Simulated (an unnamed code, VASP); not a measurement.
## SiO2: VASP beside the unnamed code

One calculation is typed for both programs; each brings its own data sets. How far apart do they land? Of the first pair: The two relaxations start from unlike cells of this crystal (the structure described is the unnamed code's start), so only their ends are compared.

Calculated with the unnamed code; plane waves, with VASP 6.6.1 beside it; LDA and PBE with D4.

**1. The structure**

The structure is trigonal, space group P3_121 (No. 152). The conventional cell has a = 4.902 Å, b = 4.902 Å, c = 5.399 Å, α = 90.00°, β = 90.00°, γ = 120.00°. Si has 4 O at 1.61 to 1.62 Å nearest. O has 2 Si at 1.61 to 1.62 Å nearest. Farther neighbours and most contacts between anions are not listed.

Coordinates:

```xyz
9
Lattice="4.9019 0.0000 0.0000 -2.4510 4.2452 0.0000 0.0000 0.0000 5.3988" Properties=species:S:1:pos:R:3 pbc="T T T"
Si   -0.1603    4.2452    1.7996
Si    3.7566    1.9838    3.5992
Si    1.3056    2.2614    0.0000
O     1.3600    1.1509    1.1726
O     3.2252    0.6024    2.9722
O     2.7676    2.4919    4.7718
O     0.3167    1.7533    4.2262
O    -1.0909    3.0943    2.4266
O     0.7743    3.6428    0.6270
```

**2. VASP: relaxation of cell and atoms, LDA**

The relaxed volume is the usual yardstick between codes: in a stiff, nearly cubic crystal its relative difference is about their pressure difference at one cell divided by the bulk modulus.

Lines of VASP's logs that name or quote its potential files are left out.

File INCAR:

```
SYSTEM = SiO2
PREC = Accurate
ENCUT = 600
EDIFF = 1E-07
NELM = 120
ISMEAR = -1
SIGMA = 0.05
LREAL = .FALSE.
ALGO = Normal
GGA = PW92
NBANDS = 33
LORBIT = 11
LWAVE = .FALSE.
LCHARG = .FALSE.
ISIF = 3
IBRION = 2
NSW = 80
EDIFFG = -0.005
LASPH = .TRUE.
GGA_COMPAT = .FALSE.
NELMIN = 4
EFERMI = MIDGAP
KPAR = 2
```

File POSCAR:

```
SiO2
1.0
    4.8573152026      0.0000000000      0.0000000000
   -2.4286576013      4.2065584308      0.0000000000
    0.0000000000      0.0000000000      5.3663015758
Si O
3 6
Direct
    0.4636900247      0.9999999811      0.3333333333
    0.9999999748      0.4636900310      0.6666666667
    0.5363099249      0.5363099312      0.0000000000
    0.4109108612      0.2776867678      0.2220889249
    0.7223131881      0.1332240809      0.5554222583
    0.8667758750      0.5890890947      0.8887555916
    0.2776867615      0.4109108675      0.7779110751
    0.1332240746      0.7223131944      0.4445777417
    0.5890890884      0.8667758813      0.1112444084
```

File KPOINTS:

```
Automatic mesh
0
Gamma
6 6 5
0 0 0
```

Potentials, in the order of the species: Si and O (LDA family, release 64).

Launch:

```console
$ mpirun -np 2 vasp_std
```

Numbers of over 12 decimals in the logs are rounded to 6 here.

What it wrote:

```text
[banner, memory and clock lines left out]
running    2 mpi-ranks, on    1 nodes
 distrk:  each k-point on    1 cores,    2 groups
 distr:  one band on    1 cores,    1 groups

 POSCAR found type information on POSCAR SiO
 POSCAR found :  2 types and       9 ions
|                                                                             |
|               ----> ADVICE to this user running VASP <----                  |
|                                                                             |
|     You enforced a specific xc type in the INCAR file but a different       |
|     [... a line on the potential file left out ...]
|     I HOPE YOU KNOW WHAT YOU ARE DOING!                                     |
|                                                                             |

 LDA part: xc-table for (Slater(with rela. corr.)+PW92), standard interpolation
 POSCAR, INCAR and KPOINTS ok, starting setup
 FFT: planning ... GRIDC
 FFT: planning ... GRID_SOFT
 FFT: planning ... GRID
 WAVECAR not read
 entering main loop
       N       E                     dE             d eps       ncg     rms          rms(c)
DAV:   1     0.291946032694E+03    0.29195E+03   -0.27641E+04  1782   0.152E+03
DAV:   2    -0.684645357219E+02   -0.36041E+03   -0.34765E+03  2297   0.324E+02
DAV:   3    -0.876669515828E+02   -0.19202E+02   -0.19124E+02  2267   0.785E+01
DAV:   4    -0.878801426010E+02   -0.21319E+00   -0.21299E+00  2220   0.932E+00
DAV:   5    -0.878833477131E+02   -0.32051E-02   -0.32040E-02  2252   0.113E+00    0.259E+01
DAV:   6    -0.782733148708E+02    0.96100E+01   -0.36626E+01  2097   0.324E+01    0.129E+01
DAV:   7    -0.781201363168E+02    0.15318E+00   -0.96289E-01  2212   0.498E+00    0.455E+00
DAV:   8    -0.780350243553E+02    0.85112E-01   -0.53315E-02  2179   0.169E+00    0.166E+00
DAV:   9    -0.780219697323E+02    0.13055E-01   -0.16747E-02  2212   0.944E-01    0.266E-01
DAV:  10    -0.780223162492E+02   -0.34652E-03   -0.19459E-03  2187   0.251E-01    0.926E-02
DAV:  11    -0.780222441723E+02    0.72077E-04   -0.53449E-04  2228   0.137E-01    0.221E-02
DAV:  12    -0.780222437356E+02    0.43669E-06   -0.13044E-05  2211   0.219E-02    0.651E-03
DAV:  13    -0.780222438316E+02   -0.96061E-07   -0.20446E-06  2244   0.804E-03    0.166E-03
DAV:  14    -0.780222438757E+02   -0.44057E-07   -0.55642E-08  1555   0.153E-03
   1 F= -.78022244E+02 E0= -.78022244E+02  d E =-.780222E+02
[...]
2 F= -.78022255E+02 E0= -.78022255E+02  d E =-.108309E-04
[...]
3 F= -.78022257E+02 E0= -.78022257E+02  d E =-.130831E-04
 curvature:  -0.35 expect dE=-0.863E-05 dE for cont linesearch -0.800E-08
 trial: gam= 0.68840 g(F)=  0.680E-05 g(S)=  0.178E-04 ort =-0.920E-06 (trialstep = 0.852E+00)
 search vector abs. value=  0.409E-04
 bond charge predicted
       N       E                     dE             d eps       ncg     rms          rms(c)
DAV:   1    -0.780222888631E+02   -0.31897E-04   -0.30487E-03  1818   0.353E-01    0.303E-02
DAV:   2    -0.780222789106E+02    0.99525E-05   -0.47889E-05  2267   0.435E-02    0.165E-02
DAV:   3    -0.780222726533E+02    0.62573E-05   -0.66738E-06  2259   0.187E-02    0.340E-03
DAV:   4    -0.780222725020E+02    0.15126E-06   -0.12532E-06  2250   0.711E-03    0.119E-03
DAV:   5    -0.780222724950E+02    0.70795E-08   -0.27400E-08  1424   0.118E-03
   4 F= -.78022272E+02 E0= -.78022272E+02  d E =-.155361E-04
 trial-energy change:   -0.000016  1 .order   -0.000015   -0.000020   -0.000011
 step:   1.7613(harm=  1.7613)  dis= 0.00042  next Energy=   -78.022278 (dE=-0.211E-04)
 reached required accuracy - stopping structural energy minimisation
```

OUTCAR, selected parts (step 2):

```text
ion  position               nearest neighbor table
   1  0.464  1.000  0.333-   8 1.61   4 1.61   9 1.61   5 1.61   3 3.03   2 3.03   3 3.03   2 3.03

  LATTYP: Found a hexagonal cell.
 ALAT       =     4.8573152026
 C/A-ratio  =     1.1047875940

 Subroutine GETGRP returns: Found  6 space group operations
 (whereof  2 operations were pure point group operations)

The static configuration has the point symmetry C_2 .
 The point group associated with its full space group is D_3 .

 Found     27 irreducible k-points:

   k-points           NKPTS =     27   k-points in BZ     NKDIM =     27   number of bands    NBANDS=     33

   dimension x,y,z NGX =    40 NGY =   40 NGZ =   48
   dimension x,y,z NGXF=    80 NGYF=   80 NGZF=   96

   ENCUT  =  600.0 eV  44.10 Ry    6.64 a.u.   9.70  9.70 10.72*2*pi/ulx,y,z

   NELECT =      48.0000    total number of electrons

 k-points in reciprocal lattice and weights: Automatic mesh
   0.00000000  0.00000000  0.00000000       0.006
   0.16666667  0.00000000  0.00000000       0.033
   0.33333333  0.00000000  0.00000000       0.033
   0.50000000  0.00000000  0.00000000       0.017
   0.16666667  0.16666667  0.00000000       0.033
   0.33333333  0.16666667  0.00000000       0.067
   0.33333333  0.33333333  0.00000000       0.011
   0.00000000  0.00000000  0.20000000       0.011
   0.16666667  0.00000000  0.20000000       0.033
[...]
-0.16666667  0.50000000  0.40000000       0.067
   0.33333333  0.33333333  0.40000000       0.022

 average (electrostatic) potential at core
       1 -87.8455       2 -87.8455       3 -87.8455       4 -73.2577       5 -73.2577
       6 -73.2577       7 -73.2577       8 -73.2577       9 -73.2577

 E-fermi :   4.0195

 k-point     1 :       0.0000    0.0000    0.0000
  band No.  band energies     occupation
    ...
     20       0.0500      2.00000
     21       0.0500      2.00000
     22       0.2322      2.00000
     23       0.8110      2.00000
     24       0.8110      2.00000
     25       6.9404      0.00000
     26      10.1413      0.00000
     27      10.1413      0.00000
     28      10.8266      0.00000
     29      10.8266      0.00000
    ...

 k-point     2 :       0.1667    0.0000    0.0000
  band No.  band energies     occupation
    ...
     20      -0.0132      2.00000
     21       0.0690      2.00000
     22       0.1903      2.00000
     23       0.8479      2.00000
     24       0.8874      2.00000
     25       7.3808      0.00000
     26      10.1920      0.00000
     27      10.2361      0.00000
     28      10.7467      0.00000
     29      10.9242      0.00000
    ...

 k-point     3 :       0.3333    0.0000    0.0000
  band No.  band energies     occupation
    ...
     20      -0.0276      2.00000
     21       0.0619      2.00000
     22       0.2846      2.00000
     23       0.8521      2.00000
     24       1.0042      2.00000
     25       8.4094      0.00000
     26      10.2966      0.00000
     27      10.3062      0.00000
     28      10.7865      0.00000
     29      11.2426      0.00000
    ...

  Total       -0.0044956     -0.0044956     -0.0289505     -0.0000000      0.0000000      0.0000000
  in kB       -0.0656614     -0.0656614     -0.4228429     -0.0000000      0.0000000      0.0000000
  external PRESSURE =      -0.1847219 kB  Pullay stress =       0.0000000 kB

  energy-cutoff  :      600.00
  volume of cell :      109.70
      direct lattice vectors                 reciprocal lattice vectors
     4.859074518 -0.000000000  0.000000000     0.205800507  0.118818976  0.000000000
    -2.429537259  4.208082043 -0.000000000     0.000000000  0.237637952  0.000000000
    -0.000000000  0.000000000  5.364747516     0.000000000  0.000000000  0.186402062

 POSITION                                       TOTAL-FORCE (eV/Angst)
 -----------------------------------------------------------------------------------
     -0.17675      4.20808      1.78825        -0.000469     -0.000000     -0.000000
      3.73268      1.95097      3.57650         0.000235     -0.000406     -0.000000
      1.30314      2.25711      5.36475         0.000235      0.000406     -0.000000
      1.32222      1.16857      1.19149         0.003275     -0.001086      0.000622
      3.18595      0.56079      2.97974        -0.000697      0.003379      0.000622
      2.78044      2.47872      4.76799        -0.002577     -0.002293      0.000622
      0.35090      1.72936      4.17326        -0.002577      0.002293     -0.000622
     -1.10732      3.03951      2.38501         0.003275      0.001086     -0.000622
      0.75641      3.64729      0.59676        -0.000697     -0.003379     -0.000622
 -----------------------------------------------------------------------------------
    total drift:                                0.000569      0.000586      0.000000

  FREE ENERGIE OF THE ION-ELECTRON SYSTEM (eV)
  ---------------------------------------------------
  free  energy   TOTEN  =       -78.0222724950 eV

  energy  without entropy=      -78.0222724950  energy(sigma->0) =      -78.02227249

 reached required accuracy - stopping structural energy minimisation

 total charge
# of ion       s       p       d       tot
------------------------------------------
    1        0.657   1.029   0.000   1.685
    2        0.657   1.029   0.000   1.685
    3        0.657   1.029   0.000   1.685
    4        1.538   3.688   0.000   5.226
    5        1.538   3.688   0.000   5.226
    6        1.538   3.688   0.000   5.226
    7        1.538   3.688   0.000   5.226
    8        1.538   3.688   0.000   5.226
    9        1.538   3.688   0.000   5.226
--------------------------------------------------
tot         11.198  25.213   0.000  36.411

[... 3 further parts left out ...]
```

CONTCAR:

```
SiO2
   1.00000000000000
     4.8590745180566248   -0.0000000000000000    0.0000000000000000
    -2.4295372590283124    4.2080820427560335   -0.0000000000000000
    -0.0000000000000000    0.0000000000000000    5.3647475155693645
  Si              O
     3     6
Direct
     0.4636254827921388    0.9999999810999967    0.3333333332999970
     0.9999999747999979    0.4636254890921375    0.6666666667000030
     0.5363744668078642    0.5363744731078628    1.0000000000000000
     0.4109623700807338    0.2776975254246071    0.2220956410723646
     0.7223024304753947    0.1332648321561239    0.5554289744723633
     0.8667351237438777    0.5890375858192679    0.8887623077723674
     0.2776975191246083    0.4109623763807325    0.7779043589276355
     0.1332648258561251    0.7223024367753934    0.4445710255276367
     0.5890375795192692    0.8667351300438765    0.1112376922276325
```

The run keeps the 6 symmetry operations of its start, so it cannot find a distortion of lower symmetry.

(Continued in part 2 of 2.)

[Lines on the potential files, build, host, timing and source positions are cut from VASP's logs without a mark.]

[Logs are printed without paths, hosts, clocks, repeated set-up lines and the standing remarks that a program may print on its own settings, such as how far it seeks lower states.]

[Hosts, paths, dates, database ids (printed as entryN), source tags and the programs' standing remarks are cut or masked in the printed files.]

[VASP runs that did not converge can be left out without a line of their own.]
